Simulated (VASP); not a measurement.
## P2W: zone-centre modes, functional by functional

How much do the zone-centre frequencies of P2W depend on the functional? The starting structure is a measured crystal structure from the Crystallography Open Database.

Program: VASP 6.6.1. Level of theory: Kohn-Sham DFT with plane waves and PAW; LDA, PBEsol and PBE. Results are calculated unless marked as measured.

## (1) The starting structure

Symmetry: Cmc2_1, No. 36, orthorhombic system. The conventional cell has a = 3.165 Å, b = 11.160 Å, c = 4.973 Å, α = 90.00°, β = 90.00°, γ = 90.00°. Nearest to W lie 7 P at 2.48 to 2.49 Å. Nearest to P lie 1 P at 2.15 Å and 3 W at 2.49 Å. P has 1 P at 2.15 Å and 4 W at 2.48 to 2.49 Å nearest. Farther neighbours are not listed.

Structure file:

```cif
data_structure
_symmetry_space_group_name_H-M 'P 1'
_symmetry_Int_Tables_number 1
_cell_length_a 5.8000
_cell_length_b 5.8000
_cell_length_c 4.9732
_cell_angle_alpha 90.000
_cell_angle_beta 90.000
_cell_angle_gamma 148.334
_cell_volume 87.83
loop_
_atom_site_label
_atom_site_type_symbol
_atom_site_fract_x
_atom_site_fract_y
_atom_site_fract_z
_atom_site_occupancy
W1 W 0.09314 0.90686 0.50000 1
W2 W 0.90686 0.09314 0.00000 1
P3 P 0.29800 0.70200 0.30030 1
P4 P 0.70200 0.29800 0.80030 1
P5 P 0.42990 0.57010 0.61670 1
P6 P 0.57010 0.42990 0.11670 1
```

## (2) Modes with LDA

LDA, the lowest rung, knows the local density alone. The cell comes from a relaxation at this level, not shown (85.60 Å³).

Input file INCAR:

```
SYSTEM = P2W
PREC = Accurate
ENCUT = 450
EDIFF = 1E-08
NELM = 100
ISMEAR = 1
SIGMA = 0.15
LREAL = .FALSE.
ALGO = Normal
GGA = CA
NBANDS = 22
LORBIT = 11
LWAVE = .FALSE.
LCHARG = .FALSE.
KPAR = 4
IBRION = 8
ISIF = 2
```

Input file POSCAR:

```
P2W
1.0
    1.5660083199     -5.5412932617      0.0000000000
    1.5660083199      5.5412932617      0.0000000000
    0.0000000000      0.0000000000      4.9321598600
W P
2 4
Direct
    0.0931451326      0.9068548674      0.5001215343
    0.9068548674      0.0931451326      0.0001215343
    0.2971378321      0.7028621679      0.2997546274
    0.7028621679      0.2971378321      0.7997546274
    0.4298263456      0.5701736544      0.6171238383
    0.5701736544      0.4298263456      0.1171238383
```

Input file KPOINTS:

```
Automatic mesh
0
Gamma
12 12 8
0 0 0
```

Potentials, in the order of the species: W and P (LDA family, release 64).

Command:

```bash
mpirun -np 4 vasp_std
```

Output:

```text
[banner, memory and clock lines left out]
running    4 mpi-ranks, on    1 nodes
 distrk:  each k-point on    1 cores,    4 groups
 distr:  one band on    1 cores,    1 groups

 POSCAR found type information on POSCAR W P
 POSCAR found :  2 types and       6 ions
 LDA part: xc-table for (Slater(with rela. corr.)+CA(PZ))
 , standard interpolation
 POSCAR, INCAR and KPOINTS ok, starting setup
 FFT: planning ... GRIDC
 FFT: planning ... GRID_SOFT
 FFT: planning ... GRID
 WAVECAR not read
 entering main loop
       N       E                     dE             d eps       ncg     rms          rms(c)
DAV:   1     0.962325613420E+02    0.96233E+02   -0.12922E+04  9460   0.115E+03
DAV:   2    -0.486981245822E+02   -0.14493E+03   -0.13632E+03 12048   0.235E+02
DAV:   3    -0.572825703468E+02   -0.85844E+01   -0.82891E+01 12996   0.524E+01
DAV:   4    -0.574554957708E+02   -0.17293E+00   -0.17190E+00 12530   0.771E+00
DAV:   5    -0.574598478792E+02   -0.43521E-02   -0.43490E-02 12800   0.109E+00    0.378E+01
DAV:   6    -0.558960087821E+02    0.15638E+01   -0.66230E+00 13508   0.126E+01    0.159E+01
DAV:   7    -0.556408659838E+02    0.25514E+00   -0.12444E+00 12270   0.646E+00    0.876E+00
DAV:   8    -0.555614130927E+02    0.79453E-01   -0.21255E-01 12862   0.297E+00    0.631E-01
DAV:   9    -0.555611574514E+02    0.25564E-03   -0.19336E-02 12508   0.787E-01    0.423E-01
DAV:  10    -0.555608970890E+02    0.26036E-03   -0.13433E-03 11882   0.208E-01    0.242E-01
DAV:  11    -0.555608326101E+02    0.64479E-04   -0.36710E-04 12558   0.110E-01    0.487E-02
DAV:  12    -0.555608327300E+02   -0.11984E-06   -0.76820E-05 12066   0.544E-02    0.187E-02
DAV:  13    -0.555608317171E+02    0.10128E-05   -0.46444E-06 12088   0.129E-02    0.111E-02
DAV:  14    -0.555608312745E+02    0.44258E-06   -0.24759E-06 12920   0.856E-03    0.253E-03
DAV:  15    -0.555608312538E+02    0.20774E-07   -0.20479E-07 11792   0.288E-03    0.138E-03
DAV:  16    -0.555608312518E+02    0.19822E-08   -0.15454E-08  8656   0.735E-04
   1 F= -.55560831E+02 E0= -.55560578E+02  d E =-.760608E-03
 Linear response reoptimize wavefunctions to high precision
DAV:   1    -0.555608312507E+02    0.10746E-08   -0.97235E-09 10582   0.465E-04
DAV:   2    -0.555608312508E+02   -0.40927E-10   -0.62295E-10  7286   0.170E-04
 Linear response DOF=           9
 Linear response progress:
  Degree of freedom:   1/  9
       N       E                     dE             d eps       ncg     rms          rms(c)
RMM:   1    -0.118916779657E+00   -0.11892E+00   -0.11010E-01 45328   0.162E+00
RMM:   2    -0.115529238662E+00    0.33875E-02   -0.42521E-03 40977   0.300E-01    0.159E-01
RMM:   3    -0.115361022277E+00    0.16822E-03   -0.43626E-04 44109   0.858E-02    0.909E-02
RMM:   4    -0.115539420615E+00   -0.17840E-03   -0.23954E-04 42705   0.769E-02    0.122E-02
RMM:   5    -0.115555741851E+00   -0.16321E-04   -0.14975E-05 46102   0.161E-02    0.346E-03
RMM:   6    -0.115561549475E+00   -0.58076E-05   -0.58050E-07 45496   0.301E-03    0.153E-03
RMM:   7    -0.115564698959E+00   -0.31495E-05   -0.10674E-07 46242   0.146E-03    0.214E-04
RMM:   8    -0.115564787052E+00   -0.88093E-07    0.23164E-09 46806   0.386E-04    0.677E-05
RMM:   9    -0.115564675162E+00    0.11189E-06   -0.13287E-08 48880   0.102E-04    0.422E-05
RMM:  10    -0.115564578640E+00    0.96522E-07   -0.43545E-08 48223   0.518E-05    0.935E-06
RMM:  11    -0.115564587689E+00   -0.90482E-08   -0.16552E-08 50206   0.344E-05    0.332E-06
 first order change of Fermi-energy  -0.49131E-04
 force on displaced ion       1 direction 1 : -18.175   0.002  -0.000
 Linear response progress:
  Degree of freedom:   2/  9
       N       E                     dE             d eps       ncg     rms          rms(c)
RMM:   1    -0.144955534292E+00   -0.14496E+00   -0.13901E-01 26362   0.170E+00
RMM:   2    -0.135987039394E+00    0.89685E-02   -0.65535E-03 22727   0.401E-01    0.198E-01
RMM:   3    -0.135381026472E+00    0.60601E-03   -0.18509E-03 24258   0.163E-01    0.112E-01
RMM:   4    -0.135435082707E+00   -0.54056E-04   -0.29104E-04 24130   0.778E-02    0.548E-02
RMM:   5    -0.135525382869E+00   -0.90300E-04   -0.77635E-05 24047   0.384E-02    0.243E-02
RMM:   6    -0.135613561388E+00   -0.88179E-04   -0.15713E-05 24135   0.196E-02    0.616E-03
RMM:   7    -0.135630340060E+00   -0.16779E-04   -0.19217E-06 25879   0.377E-03    0.334E-03
RMM:   8    -0.135637635987E+00   -0.72959E-05   -0.57000E-07 25352   0.183E-03    0.821E-04
RMM:   9    -0.135638244738E+00   -0.60875E-06    0.21324E-08 25737   0.685E-04    0.284E-04
RMM:  10    -0.135638210521E+00    0.34217E-07   -0.16463E-07 25973   0.229E-04    0.803E-05
RMM:  11    -0.135637967564E+00    0.24296E-06   -0.22454E-07 26448   0.109E-04    0.222E-05
RMM:  12    -0.135637947296E+00    0.20268E-07   -0.96637E-08 27095   0.500E-05    0.634E-06
RMM:  13    -0.135637958876E+00   -0.11580E-07   -0.15971E-08 28105   0.336E-05    0.222E-06
RMM:  14    -0.135637949000E+00    0.98762E-08   -0.23293E-09 26725   0.291E-05    0.687E-07
 first order change of Fermi-energy   0.77459E+00
 force on displaced ion       1 direction 2 :   0.000 -21.623   0.922
 Linear response progress:
  Degree of freedom:   3/  9
       N       E                     dE             d eps       ncg     rms          rms(c)
[...]
RMM:   6    -0.592184671505E-01    0.28808E-05   -0.11108E-05 25369   0.955E-03    0.712E-03
RMM:   7    -0.592091547295E-01    0.93124E-05    0.25154E-08 25410   0.370E-03    0.257E-03
RMM:   8    -0.592085632674E-01    0.59146E-06    0.86000E-07 26145   0.123E-03    0.666E-04
RMM:   9    -0.592095078236E-01   -0.94456E-06    0.28034E-07 26010   0.395E-04    0.195E-04
RMM:  10    -0.592098603359E-01   -0.35251E-06    0.18073E-07 26263   0.143E-04    0.433E-05
RMM:  11    -0.592098354571E-01    0.24879E-07   -0.41705E-08 26733   0.662E-05    0.127E-05
RMM:  12    -0.592098644467E-01   -0.28990E-07   -0.40715E-08 27249   0.369E-05    0.398E-06
RMM:  13    -0.592098617769E-01    0.26697E-08    0.96971E-09 27462   0.271E-05    0.118E-06
 first order change of Fermi-energy  -0.10239E-01
 force on displaced ion       3 direction 2 :   0.000 -18.458   0.023
 Linear response progress:
  Degree of freedom:   6/  9
       N       E                     dE             d eps       ncg     rms          rms(c)
RMM:   1    -0.650187079390E-01   -0.65019E-01   -0.11060E-02 36469   0.143E+00
RMM:   2    -0.556446241043E-01    0.93741E-02   -0.43600E-03 23237   0.380E-01    0.222E-01
RMM:   3    -0.556888904725E-01   -0.44266E-04   -0.69474E-04 24132   0.116E-01    0.163E-01
RMM:   4    -0.557360777050E-01   -0.47187E-04   -0.18677E-04 23928   0.501E-02    0.790E-02
RMM:   5    -0.558275531612E-01   -0.91475E-04   -0.88789E-05 23888   0.324E-02    0.154E-02
RMM:   6    -0.558139506344E-01    0.13603E-04    0.57147E-06 25249   0.848E-03    0.640E-03
RMM:   7    -0.558030738932E-01    0.10877E-04    0.14621E-06 25421   0.411E-03    0.190E-03
RMM:   8    -0.558048085630E-01   -0.17347E-05   -0.10188E-06 26061   0.109E-03    0.590E-04
RMM:   9    -0.558050384220E-01   -0.22986E-06    0.34609E-07 26034   0.353E-04    0.164E-04
RMM:  10    -0.558055014405E-01   -0.46302E-06   -0.26280E-07 26125   0.161E-04    0.429E-05
RMM:  11    -0.558054248378E-01    0.76603E-07   -0.11826E-07 26775   0.670E-05    0.149E-05
RMM:  12    -0.558054519898E-01   -0.27152E-07   -0.47275E-08 27251   0.381E-05    0.309E-06
RMM:  13    -0.558054443960E-01    0.75938E-08   -0.60497E-10 27376   0.285E-05    0.133E-06
 first order change of Fermi-energy   0.61768E-01
 force on displaced ion       3 direction 3 :   0.000   0.022 -17.133
 Linear response progress:
  Degree of freedom:   7/  9
       N       E                     dE             d eps       ncg     rms          rms(c)
RMM:   1    -0.474463051999E-01   -0.47446E-01   -0.54328E-03 62529   0.128E+00
RMM:   2    -0.432792485142E-01    0.41671E-02   -0.28450E-03 41694   0.299E-01    0.135E-01
RMM:   3    -0.434708569250E-01   -0.19161E-03   -0.25839E-04 43978   0.706E-02    0.781E-02
RMM:   4    -0.437510844315E-01   -0.28023E-03   -0.14757E-04 42512   0.514E-02    0.148E-02
RMM:   5    -0.436921267509E-01    0.58958E-04   -0.10642E-05 45618   0.147E-02    0.343E-03
RMM:   6    -0.436983525025E-01   -0.62258E-05   -0.70140E-07 46285   0.255E-03    0.215E-03
RMM:   7    -0.437064384884E-01   -0.80860E-05   -0.21606E-07 46006   0.128E-03    0.473E-04
RMM:   8    -0.437065361152E-01   -0.97627E-07    0.21242E-08 47734   0.315E-04    0.236E-04
RMM:   9    -0.437064132703E-01    0.12284E-06   -0.98348E-09 48292   0.770E-05    0.186E-04
RMM:  10    -0.437060841954E-01    0.32907E-06   -0.22986E-08 46617   0.941E-05    0.130E-05
RMM:  11    -0.437061845038E-01   -0.10031E-06   -0.98606E-08 49344   0.439E-05    0.802E-06
RMM:  12    -0.437061555465E-01    0.28957E-07    0.46202E-08 49950   0.283E-05    0.157E-06
RMM:  13    -0.437061620882E-01   -0.65417E-08   -0.24811E-08 50645   0.239E-05    0.620E-07
 first order change of Fermi-energy  -0.10768E-04
 force on displaced ion       5 direction 1 : -10.085   0.001  -0.001
 Linear response progress:
  Degree of freedom:   8/  9
       N       E                     dE             d eps       ncg     rms          rms(c)
RMM:   1    -0.671233779895E-01   -0.67123E-01    0.81438E-03 36886   0.148E+00
RMM:   2    -0.581196958131E-01    0.90037E-02   -0.45287E-03 23172   0.392E-01    0.249E-01
RMM:   3    -0.581195971634E-01    0.98650E-07   -0.62977E-04 24114   0.111E-01    0.176E-01
RMM:   4    -0.581922790644E-01   -0.72682E-04   -0.18933E-04 24002   0.491E-02    0.692E-02
RMM:   5    -0.582432454321E-01   -0.50966E-04   -0.16659E-05 23615   0.323E-02    0.195E-02
RMM:   6    -0.582446692265E-01   -0.14238E-05   -0.55651E-06 24698   0.971E-03    0.644E-03
RMM:   7    -0.582372516651E-01    0.74176E-05   -0.27241E-06 25692   0.395E-03    0.206E-03
RMM:   8    -0.582373016730E-01   -0.50008E-07   -0.13689E-06 25906   0.114E-03    0.595E-04
RMM:   9    -0.582376497319E-01   -0.34806E-06   -0.95556E-08 26109   0.369E-04    0.189E-04
RMM:  10    -0.582379878720E-01   -0.33814E-06    0.57717E-08 25950   0.180E-04    0.422E-05
RMM:  11    -0.582379800709E-01    0.78011E-08   -0.12624E-07 26913   0.694E-05    0.156E-05
RMM:  12    -0.582379841213E-01   -0.40504E-08   -0.33277E-08 27203   0.364E-05    0.338E-06
 first order change of Fermi-energy   0.37197E+00
 force on displaced ion       5 direction 2 :   0.000 -19.107   3.352
 Linear response progress:
  Degree of freedom:   9/  9
       N       E                     dE             d eps       ncg     rms          rms(c)
RMM:   1    -0.661555455226E-01   -0.66156E-01    0.79852E-03 37136   0.150E+00
RMM:   2    -0.567136150914E-01    0.94419E-02   -0.49366E-03 23126   0.401E-01    0.263E-01
RMM:   3    -0.567034397473E-01    0.10175E-04   -0.11234E-03 23703   0.145E-01    0.202E-01
RMM:   4    -0.567358405552E-01   -0.32401E-04   -0.16279E-04 23629   0.585E-02    0.106E-01
RMM:   5    -0.568487874457E-01   -0.11295E-03   -0.46711E-05 23900   0.339E-02    0.208E-02
RMM:   6    -0.568478296844E-01    0.95776E-06   -0.12180E-05 25068   0.997E-03    0.644E-03
RMM:   7    -0.568385842178E-01    0.92455E-05   -0.39995E-06 25623   0.406E-03    0.214E-03
RMM:   8    -0.568382467436E-01    0.33747E-06    0.29126E-07 25932   0.131E-03    0.626E-04
RMM:   9    -0.568383492498E-01   -0.10251E-06   -0.14148E-07 25851   0.436E-04    0.221E-04
RMM:  10    -0.568388387843E-01   -0.48953E-06   -0.11676E-08 25977   0.217E-04    0.409E-05
RMM:  11    -0.568388152173E-01    0.23567E-07   -0.19937E-07 26860   0.794E-05    0.170E-05
RMM:  12    -0.568388116204E-01    0.35969E-08   -0.70195E-08 27013   0.400E-05    0.495E-06
 first order change of Fermi-energy   0.22490E+00
 force on displaced ion       5 direction 3 :   0.000   3.351 -19.022
 Linear response finished
```

Run time: 19 min. Hardware: 4 MPI ranks of Intel Xeon 6975P-C (Granite Rapids), shared host; peak memory 6.6 GiB; 76 min of CPU time.

Lines that name or quote the potential files are left out of all logs, and their timing lines are given in words.

[end of part 1 of 3]

[Lines on the potential files, build, host, timing and source positions are cut from VASP's logs without a mark.]

[Logs are printed without paths, hosts, clocks, repeated set-up lines and the standing remarks that a program may print on its own settings, such as how far it seeks lower states.]

[Hosts, paths, dates, database ids (printed as entryN), source tags and the programs' standing remarks are cut or masked in the printed files.]
